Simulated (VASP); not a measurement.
# Shielding tensors and field gradients of Na2Te, part 3 of 3

What are the shielding tensors of Na2Te? The cell is of the fluorite type, one of the forms listed for this formula, which need not be the common one. The start is a cell from a database of measured crystal structures.

VASP 6.6.1, plane waves and PAW; the level of theory is named at each step.

So far. Step 2 (Ground state): The cell has a gap of 1.85 eV on this mesh. Spin-orbit coupling is left out, which can shift or reorder these edges.

The database entry behind the starting cell differs from later determinations by our own check (0.1 to 0.3 % short, probably kX units), so it need not match the best structure at ambient conditions.

## (3) Shielding tensors (continued)

Level of this step: chemical shifts by linear response (GIPAW), LDA; plane waves and PAW (Te, Na_pv) (VASP).

From OUTCAR (step 3):

```text
The static configuration has the point symmetry O_h .

 Found     47 irreducible k-points:

   k-points           NKPTS =     47   k-points in BZ     NKDIM =     47   number of bands    NBANDS=     16

   dimension x,y,z NGX =    32 NGY =   32 NGZ =   32
   dimension x,y,z NGXF=    64 NGYF=   64 NGZF=   64

   ENCUT  =  370.0 eV  27.19 Ry    5.21 a.u.   8.11  8.11  8.11*2*pi/ulx,y,z

   NELECT =      20.0000    total number of electrons

  Total       -1.0371889     -1.0371889     -1.0371889     -0.0000000     -0.0000000      0.0000000
  in kB      -16.9888339    -16.9888339    -16.9888339     -0.0000000     -0.0000000      0.0000000
  external PRESSURE =     -16.9888339 kB  Pullay stress =       0.0000000 kB

  energy-cutoff  :      370.00
  volume of cell :       97.81
      direct lattice vectors                 reciprocal lattice vectors
     0.000000000  3.657000000  3.657000000    -0.136724091  0.136724091  0.136724091
     3.657000000  0.000000000  3.657000000     0.136724091 -0.136724091  0.136724091
     3.657000000  3.657000000  0.000000000     0.136724091  0.136724091 -0.136724091

 POSITION                                       TOTAL-FORCE (eV/Angst)
 -----------------------------------------------------------------------------------
      0.00000      0.00000      0.00000        -0.000000     -0.000000     -0.000000
      5.48550      5.48550      5.48550         0.000000     -0.000000      0.000000
      1.82850      1.82850      1.82850         0.000000      0.000000     -0.000000
 -----------------------------------------------------------------------------------
    total drift:                               -0.000000     -0.000000      0.000000

 Electric field gradients after diagonalization (V/A^2)
 (convention: |V_zz| > |V_xx| > |V_yy|)
----------------------------------------------------------------------
 ion       V_xx      V_yy      V_zz     asymmetry (V_yy - V_xx)/ V_zz
----------------------------------------------------------------------
   1       0.000     0.000    -0.001       0.000
   2      -0.002    -0.002     0.004       0.000
   3      -0.002    -0.002     0.004       0.000
----------------------------------------------------------------------

  ORBITAL MAGNETIC SUSCEPTIBILITY, excluding core contribution
 -------------------------------------------------------------
  Approximate magnetic susceptibility, pGv (10^-6 cm^3/mole)
     1        -47.549306          0.000000         -0.000000
     2         -0.000000        -47.549306          0.000000
     3         -0.000000          0.000000        -47.549306
 -------------------------------------------------------------
  Approximate magnetic susceptibility, vGv (10^-6 cm^3/mole)
     1        -49.588187          0.000000          0.000000
     2         -0.000000        -49.588187          0.000000
     3         -0.000000         -0.000000        -49.588187

  CSA tensor (J. Mason, Solid State Nucl. Magn. Reson. 2, 285 (1993))
  for chemical shielding  (including the isotropic core contribution)

  BDIR labels direction of applied magnetic field (i.e. B0)
  For BDIR==1, B0 along x-axis, etc.
  Induced field listed along cartesian directions for each BDIR
 ------------------------------------------------------------------------------------------
                 EXCLUDING G=0 CONTRIBUTION              INCLUDING G=0 CONTRIBUTION
 ------------------------------------------------------------------------------------------
  ion  BDIR            X           Y           Z                X           Y           Z
          (   iso_shield        span        skew ) (   iso_shield        span        skew )
 ------------------------------------------------------------------------------------------
    1     1    4282.4132      0.0000     -0.0000        4291.6857      0.0000     -0.0000
          2       0.0000   4282.4132     -0.0000           0.0000   4291.6857     -0.0000
          3      -0.0000     -0.0000   4282.4132          -0.0000     -0.0000   4291.6857
          (    4282.4132      0.0000      0.0000 ) (    4291.6857      0.0000      0.0000 )

    2     1     487.4810      0.0000      0.0000         496.7535      0.0000      0.0000
          2       0.0000    487.4810      0.0000           0.0000    496.7535     -0.0000
          3       0.0000      0.0000    487.4810           0.0000      0.0000    496.7535
          (     487.4810      0.0000      0.0000 ) (     496.7535      0.0000      0.0000 )

    3     1     487.4810      0.0000      0.0000         496.7535      0.0000      0.0000
          2      -0.0000    487.4810      0.0000          -0.0000    496.7535      0.0000
          3       0.0000      0.0000    487.4810           0.0000      0.0000    496.7535
          (     487.4810      0.0000      0.0000 ) (     496.7535      0.0000      0.0000 )
 ------------------------------------------------------------------------------------------

[... 3 parts as in an earlier step ...]

[... 2 further parts left out ...]
```

Spin-orbit coupling is left out, which changes shieldings on and beside heavy atoms by much.

Numbers from this step:

* free energy (TOTEN): -9.451 eV
* Fermi energy: 0.5675 eV
* pressure: -1.699 GPa

Valence and core; the G = 0 term is that of a spherical sample. NMR shielding, by row:

| atom | isotropic shielding (ppm) | span (ppm) | skew | isotropic shielding without the G = 0 term (ppm) |
| --- | --- | --- | --- | --- |
| Te1 | 4292 | 0 | - | 4282 |
| Na2 | 496.8 | 0 | - | 487.5 |
| Na3 | 496.8 | 0 | - | 487.5 |

Ordered as |Vzz| ≥ |Vxx| ≥ |Vyy|, the program's way. Electric field gradients, by row:

| atom | Vxx (V/Å²) | Vyy (V/Å²) | Vzz (V/Å²) | asymmetry |
| --- | --- | --- | --- | --- |
| Te1 | 0 | 0 | -0.001 | - |
| Na2 | -0.002 | -0.002 | 0.004 | - |
| Na3 | -0.002 | -0.002 | 0.004 | - |

## (4) What came out

```yaml
te_isotropic_shielding: 4291.7 ppm
na_isotropic_shielding: 496.8 ppm
```

At LDA the isotropic shieldings are Te 4291.7 ppm; Na 496.8 ppm. In the first shielding run all tensors are isotropic to 0.5 ppm, as the cubic site symmetry asks. In the undistorted cell the field gradients vanish by symmetry; what its table shows is numerical noise. Shifts were not obtained, since a shift is the shielding of a reference compound, computed alike, less these values. The G = 0 term is the part set by the sample's shape, taken here for a sphere. Spin-orbit effects on the shifts of and near heavy atoms are left out. No finer mesh was run, so convergence in it isn't shown. VASP's guide advises NLSPLINE for shieldings, which this input doesn't set; the effect wasn't tested. The cell is of the fluorite type, one of the forms listed for this formula, which need not be the common one.

Measured cost of the runs behind these results (VASP, LDA, Na2Te, 3 atoms), all on 2 MPI ranks of Intel Xeon Platinum 8375C at 2.90GHz (Ice Lake), shared host:

| run | k-mesh | cutoff | wall time |
| --- | --- | --- | --- |
| SCF | 5×5×5 | 400 eV | 6.4 s |
| NMR shieldings and field gradients | 10×10×10 | 370 eV | 7.1 min |

[Lines on the potential files, build, host, timing and source positions are cut from VASP's logs without a mark.]

[Logs are printed without paths, hosts, clocks, repeated set-up lines and the standing remarks that a program may print on its own settings, such as how far it seeks lower states.]

[Hosts, paths, dates, database ids (printed as entryN), source tags and the programs' standing remarks are cut or masked in the printed files.]
